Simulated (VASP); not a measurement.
# YSi (Cmcm) in VASP: further runs

YSi is run at these levels: PBEsol; tasks: single point, relaxation of shape and atoms at fixed volume.

All numbers are computed with VASP 6.6.1; they aren't measurements. Logs are shortened: lines on timing, memory, paths and dates and some standing lists are left out, and cuts for length are marked.

### Step 1. The cell of the first run

It takes space group Cmcm (No. 63, orthorhombic). The conventional cell has a = 4.192 Å, b = 10.349 Å, c = 3.823 Å, α = 90.00°, β = 90.00°, γ = 90.00°. Within 3.9 Å of Y (site symmetry m2m) lie 7 Si at 2.91 to 3.07 Å and 8 Y at 3.48 to 3.82 Å. Si (site symmetry m2m) has 2 Si at 2.48 Å and 7 Y at 2.91 to 3.07 Å within 3.3 Å.

### Step 2. Single point, PBEsol (biaxial strain in the a-b plane: -1.0 %, then relaxed in part)

File INCAR:

```
SYSTEM = YSi
  ALGO = Normal
  EDIFF = 1E-6
  ENCUT = 520
  GGA = PS
  ISIF = 2
  ISMEAR = 0
  LASPH = .True.
  LCHARG = .False.
  LREAL = .False.
  LWAVE = .False.
  NBANDS = 40
  NELM = 100
  PREC = Accurate
  SIGMA = 0.1
```

File KPOINTS:

```
k-points
0
Gamma
  8 4 10
  0 0 0
```

File POSCAR:

```
YSi
1.0
    4.1918137146      0.0000000000      0.0000000000
    0.0000000000     10.3487179785      0.0000000000
    0.0000000000      0.0000000000      3.8233902437
Y Si
4 4
Direct
    0.5000000000      0.3594098771      0.7500000000
    0.0000000000      0.1405901229      0.2500000000
    0.0000000000      0.8594098771      0.7500000000
    0.5000000000      0.6405901229      0.2500000000
    0.5000000000      0.0763024582      0.7500000000
    0.0000000000      0.4236975418      0.2500000000
    0.0000000000      0.5763024582      0.7500000000
    0.5000000000      0.9236975418      0.2500000000
```

Potentials or basis: VASP PAW PBE potentials, release 64 (Y_sv, Si).

On the command line:

```console
cat potpaw_PBE.64/Y_sv/POTCAR potpaw_PBE.64/Si/POTCAR > POTCAR
mpirun -np 1 vasp_std > vasp.out
```

OUTCAR:

```text
SYSTEM = YSi
   EDIFF = 1E-6
   ENCUT = 520
   GGA = PS
   ISIF = 2
   ISMEAR = 0
   LASPH = .True.
   LREAL = .False.
   NELM = 100
   PREC = Accurate

 ion  position               nearest neighbor table
   1  0.500  0.359  0.750-   6 2.91   6 2.91   6 2.91   6 2.91   5 2.93   7 3.07   7 3.07   4 3.48
                             4 3.48   2 3.63   2 3.63   2 3.63   2 3.63
   2  0.000  0.141  0.250-   5 2.91   5 2.91   5 2.91   5 2.91   6 2.93   8 3.07   8 3.07   3 3.48
                             3 3.48   1 3.63   1 3.63   1 3.63   1 3.63
   3  0.000  0.859  0.750-   8 2.91   8 2.91   8 2.91   8 2.91   7 2.93   5 3.07   5 3.07   2 3.48
                             2 3.48   4 3.63   4 3.63   4 3.63   4 3.63
   4  0.500  0.641  0.250-   7 2.91   7 2.91   7 2.91   7 2.91   8 2.93   6 3.07   6 3.07   1 3.48
                             1 3.48   3 3.63   3 3.63   3 3.63   3 3.63
   5  0.500  0.076  0.750-   8 2.48   8 2.48   2 2.91   2 2.91   2 2.91   2 2.91   1 2.93   3 3.07
                             3 3.07
   6  0.000  0.424  0.250-   7 2.48   7 2.48   1 2.91   1 2.91   1 2.91   1 2.91   2 2.93   4 3.07
                             4 3.07
   7  0.000  0.576  0.750-   6 2.48   6 2.48   4 2.91   4 2.91   4 2.91   4 2.91   3 2.93   1 3.07
                             1 3.07
   8  0.500  0.924  0.250-   5 2.48   5 2.48   3 2.91   3 2.91   3 2.91   3 2.91   4 2.93   2 3.07
                             2 3.07

  LATTYP: Found a simple orthorhombic cell.
 ALAT       =     3.8233902437
 B/A-ratio  =     1.0963604151
 C/A-ratio  =     2.7066862964

  Lattice vectors:

 A1 = (   0.0000000000,   0.0000000000,   3.8233902437)
 A2 = (   4.1918137146,   0.0000000000,   0.0000000000)
 A3 = (   0.0000000000,  10.3487179785,   0.0000000000)

Analysis of symmetry for initial positions (statically):
=====================================================================
 Subroutine PRICEL returns following result:

  LATTYP: Found a base centered orthorhombic cell.
 ALAT       =     4.1918137146
 B/A-ratio  =     2.4687924328
 C/A-ratio  =     0.9121088159

  Lattice vectors:

 A1 = (  -2.0959068573,   5.1743589892,   0.0000000000)
 A2 = (  -2.0959068573,  -5.1743589892,   0.0000000000)
 A3 = (   0.0000000000,   0.0000000000,   3.8233902437)

   2 primitive cells build up your supercell.

 Routine SETGRP: Setting up the symmetry group for a
 simple orthorhombic supercell.

 Subroutine GETGRP returns: Found  8 space group operations
 (whereof  4 operations were pure point group operations)
 out of a pool of  8 trial point group operations.

The static configuration has the point symmetry C_2h.
 The point group associated with its full space group is D_2h.

Analysis of symmetry for dynamics (positions and initial velocities):
=====================================================================
 Subroutine PRICEL returns following result:

  LATTYP: Found a base centered orthorhombic cell.
 ALAT       =     4.1918137146
 B/A-ratio  =     2.4687924328
 C/A-ratio  =     0.9121088159

  Lattice vectors:

 A1 = (  -2.0959068573,   5.1743589892,   0.0000000000)
 A2 = (  -2.0959068573,  -5.1743589892,   0.0000000000)
 A3 = (   0.0000000000,   0.0000000000,   3.8233902437)

   2 primitive cells build up your supercell.

 Routine SETGRP: Setting up the symmetry group for a
 simple orthorhombic supercell.

 Subroutine GETGRP returns: Found  8 space group operations
 (whereof  4 operations were pure point group operations)
 out of a pool of  8 trial point group operations.

The dynamic configuration has the point symmetry C_2h.
 The point group associated with its full space group is D_2h.

 Subroutine INISYM returns: Found  8 space group operations
 (whereof  4 operations are pure point group operations),
 and found     2 'primitive' translations

----------------------------------------------------------------------------------------

                                     Primitive cell

  volume of cell :      82.9291

  direct lattice vectors                    reciprocal lattice vectors
    -2.095906857  5.174358989  0.000000000    -0.238560220  0.096630327  0.000000000
    -2.095906857 -5.174358989  0.000000000    -0.238560220 -0.096630327  0.000000000
     0.000000000  0.000000000  3.823390244     0.000000000  0.000000000  0.261547981

  length of vectors
     5.582724828  5.582724828  3.823390244     0.257387642  0.257387642  0.261547981

  position of ions in fractional coordinates (direct lattice)
     0.859409877  0.140590123  0.750000000
     0.140590123  0.859409877  0.250000000
     0.576302458  0.423697542  0.750000000
     0.423697542  0.576302458  0.250000000

  ion indices of the primitive-cell ions
   primitive index   ion index
                 1           1
                 2           4
                 3           5
                 4           8

----------------------------------------------------------------------------------------

 KPOINTS: k-points

Automatic generation of k-mesh.
 Grid dimensions read from file:
 generate k-points for:    8    4   10

 Generating k-lattice:

  Cartesian coordinates                     Fractional coordinates (reciprocal lattice)
     0.029820027  0.000000000  0.000000000     0.125000000  0.000000000  0.000000000
     0.000000000  0.024157582  0.000000000     0.000000000  0.250000000  0.000000000
     0.000000000  0.000000000  0.026154798     0.000000000  0.000000000  0.100000000

  Length of vectors
     0.029820027  0.024157582  0.026154798

  Shift w.r.t. Gamma in fractional coordinates (k-lattice)
     0.000000000  0.000000000  0.000000000

 Subroutine IBZKPT returns following result:
 ===========================================

 Found     90 irreducible k-points:

 Following reciprocal coordinates:
            Coordinates               Weight
  0.000000  0.000000  0.000000      1.000000
  0.125000  0.000000  0.000000      2.000000
  0.250000  0.000000  0.000000      2.000000
  0.375000  0.000000  0.000000      2.000000
  0.500000  0.000000  0.000000      1.000000
  0.000000  0.250000  0.000000      2.000000
[... 16 lines left out ...]
  0.250000  0.250000  0.100000      8.000000
  0.375000  0.250000  0.100000      8.000000
 [... further k-points ...]
   k-points           NKPTS =     90   k-points in BZ     NKDIM =     90   number of bands    NBANDS=     40
   number of dos      NEDOS =    301   number of ions     NIONS =      8
   total plane-waves  NPLWV =  71680
   dimension x,y,z NGX =    32 NGY =   80 NGZ =   28
   dimension x,y,z NGXF=    64 NGYF=  160 NGZF=   56
   ions per type =               4   4
   NGX,Y,Z   is equivalent  to a cutoff of  12.69, 12.85, 12.17 a.u.
   NGXF,Y,Z  is equivalent  to a cutoff of  25.38, 25.70, 24.35 a.u.
 SYSTEM =  YSi
   PREC   = accura    normal or accurate (medium, high low for compatibility)
   ISTART =      0    job   : 0-new  1-cont  2-samecut
   ICHARG =      2    charge: 1-file 2-atom 10-const
   ISPIN  =      1    spin polarized calculation?
   LNONCOLLINEAR =      F non collinear calculations
   LSORBIT =      F    spin-orbit coupling
   LASPH  =      T    aspherical Exc in radial PAW
   ENCUT  =  520.0 eV  38.22 Ry    6.18 a.u.   7.79 19.24  7.11*2*pi/ulx,y,z
   NELM   =    100;   NELMIN=  2; NELMDL= -5     # of ELM steps
   EDIFF  = 0.1E-05   stopping-criterion for ELM
   LREAL  =      F    real-space projection
   EDIFFG = 0.1E-04   stopping-criterion for IOM
   NSW    =      0    number of steps for IOM
   IBRION =     -1    ionic relax: 0-MD 1-quasi-New 2-CG
   NFREE  =      0    steps in history (QN), initial steepest desc. (CG)
   ISIF   =      2    stress and relaxation
   ISYM   =      2    0-nonsym 1-usesym 2-fastsym
   POTIM  = 0.5000    time-step for ionic-motion
   TEBEG  =    0.0;   TEEND  =   0.0 temperature during run
   PSTRESS=    0.0 pullay stress
   NELECT =      60.0000    total number of electrons
   NUPDOWN=      -1.0000    fix difference up-down
   EMIN   =  10.00;   EMAX   =-10.00  energy-range for DOS
   EFERMI =   0.00;   METHOD = LEGACY
   ISMEAR =     0;   SIGMA  =   0.10  broadening in eV -4-tet -1-fermi 0-gaus
   EFERMI_NEDOS =   21; number of points for ismear=-14 and -15
   IALGO  =     38    algorithm
   IMIX   =      4    mixing-type and parameters
     AMIX     =   0.40;   BMIX     =  1.00
     AMIX_MAG =   1.60;   BMIX_MAG =  1.00
  volume/ion in A,a.u.               =      20.73       139.91
  Fermi-wavevector in a.u.,A,eV,Ry     =   1.166486  2.204339 18.513306  1.360690
  Thomas-Fermi vector in A             =   2.302999
   LORBIT       =      0    0 simple, 1 ext, 2 COOP (PROOUT), +10 PAW based schemes
   GGA     = PS    functional components
   LHFCALC =     F    Hartree Fock is set to
   AEXX    =    0.0000 exact exchange contribution
   IVDW    =     0    specifies the selected vdW correction
   LEPSILON=     F    determine dielectric tensor
   LRPA    =     F    only Hartree local field effects (RPA)
 non-spin polarized calculation
 Gauss-broadening in eV      SIGMA  =   0.10
  energy-cutoff  :      520.00
  volume of cell :      165.86
 maximum number of plane-waves:      4528
 NGX is ok and might be reduce to    32
   NGX = 15   NGY = 39   NGZ = 15

 number of electron      59.9999999 magnetization

 Free energy of the ion-electron system (eV)
  ---------------------------------------------------
  ext. energy  EPLUGINS =         0.00000000
  ---------------------------------------------------
  free energy    TOTEN  =       -57.68965030 eV

  energy without entropy =      -57.67456500  energy(sigma->0) =      -57.68210765

 E-fermi :   5.6965     XC(G=0): -10.6275

 val. band max:        5.6717344597   @ k =   0.2500   0.2500   0.1000
 cond. band min:       5.7035123710   @ k =   0.0000   0.0000   0.2000
 fundamental gap:      0.0317779113
 Fermi energy:         5.6964782896

 k-point     1 :       0.0000    0.0000    0.0000
  band No.  band energies     occupation
      1     -36.2293      2.00000
      2     -36.1947      2.00000
      3     -36.1891      2.00000
      4     -36.1543      2.00000
      5     -16.5601      2.00000
      6     -16.4035      2.00000
[... 32 lines left out ...]
     39       8.3630      0.00000
[... 988 lines left out ...]
     39       8.5032      0.00000
     40       8.8316      0.00000

 [... further k-points ...]

------------------------ aborting loop because EDIFF is reached ----------------------------------------

  FORCE on cell =-STRESS in cart. coord.  units (eV):
  Direction    XX          YY          ZZ          XY          YZ          ZX
  --------------------------------------------------------------------------------------
  -------------------------------------------------------------------------------------
  Total        2.0317847      2.7862229     -0.0165869      0.0000000     -0.0000000      0.0000000
  in kB       19.6268732     26.9146841     -0.1602277      0.0000000     -0.0000000      0.0000000
  external PRESSURE =      15.4604432 kB  Pullay stress =       0.0000000 kB

 VOLUME and BASIS-vectors are now :
 -----------------------------------------------------------------------------
  energy-cutoff  :      520.00
  volume of cell :      165.86
      direct lattice vectors                 reciprocal lattice vectors
     4.191813715  0.000000000  0.000000000     0.238560220  0.000000000  0.000000000
     0.000000000 10.348717978  0.000000000     0.000000000  0.096630327  0.000000000
     0.000000000  0.000000000  3.823390244     0.000000000  0.000000000  0.261547981

 POSITION                                       TOTAL-FORCE (eV/Angst)
 -----------------------------------------------------------------------------------
      2.09591      3.71943      2.86754        -0.000000      0.000159     -0.000000
      0.00000      1.45493      0.95585         0.000000     -0.000159      0.000000
      0.00000      8.89379      2.86754         0.000000      0.000159      0.000000
      2.09591      6.62929      0.95585         0.000000     -0.000159      0.000000
      2.09591      0.78963      2.86754         0.000000     -0.000487      0.000000
      0.00000      4.38473      0.95585        -0.000000      0.000487     -0.000000
      0.00000      5.96399      2.86754         0.000000     -0.000487     -0.000000
      2.09591      9.55909      0.95585        -0.000000      0.000487      0.000000
 -----------------------------------------------------------------------------------
    total drift:                                0.000000      0.000000     -0.000000

  FREE ENERGIE OF THE ION-ELECTRON SYSTEM (eV)
  ---------------------------------------------------
  free  energy   TOTEN  =       -57.6896503002 eV

  energy  without entropy=      -57.6745650000  energy(sigma->0) =      -57.68210765
```

Run time: 9 min. Hardware: 1 thread of Oxide Virtual Turin-like, shared host; peak memory 0.55 GiB.

What came out:

```
Free energy            : -57.6897 eV
Pressure               : 1.5 GPa
Band gap on the k mesh : zero (bands 30 and 31 overlap by 1.20 eV)
```

Levels at points of the mesh, in eV from the Fermi level:
```
           k point  band 28  band 29  band 30  band 31  band 32  band 33
(0.00, 0.00, 0.00)    -1.11    -0.75     0.31     0.86     1.56     1.74
(0.50, 0.00, 0.00)    -1.63     0.50     0.50     1.15     1.15     1.17
(0.00, 0.50, 0.00)    -1.19    -0.19    -0.19     1.12     1.12     1.96
(0.50, 0.50, 0.00)    -1.71     0.33     0.33     0.90     0.90     1.34
(0.00, 0.00, 0.50)    -1.58    -0.93    -0.93    -0.03    -0.03     1.65
(0.50, 0.00, 0.50)    -2.10    -0.25    -0.25    -0.25    -0.25     3.10
(0.00, 0.50, 0.50)    -1.86    -0.57    -0.57    -0.57    -0.57     2.51
(0.50, 0.50, 0.50)    -2.17    -0.37    -0.37    -0.37    -0.37     3.30
```

Caveat: the cell differs from its parent crystal (biaxial strain in the a-b plane: -1.0 %, then relaxed in part); the PAW data sets were made with another functional, which shifts forces and pressure a little.

[end of part 1 of 3]

The gap in the log of VASP goes by the Fermi energy; the results here count the filled bands.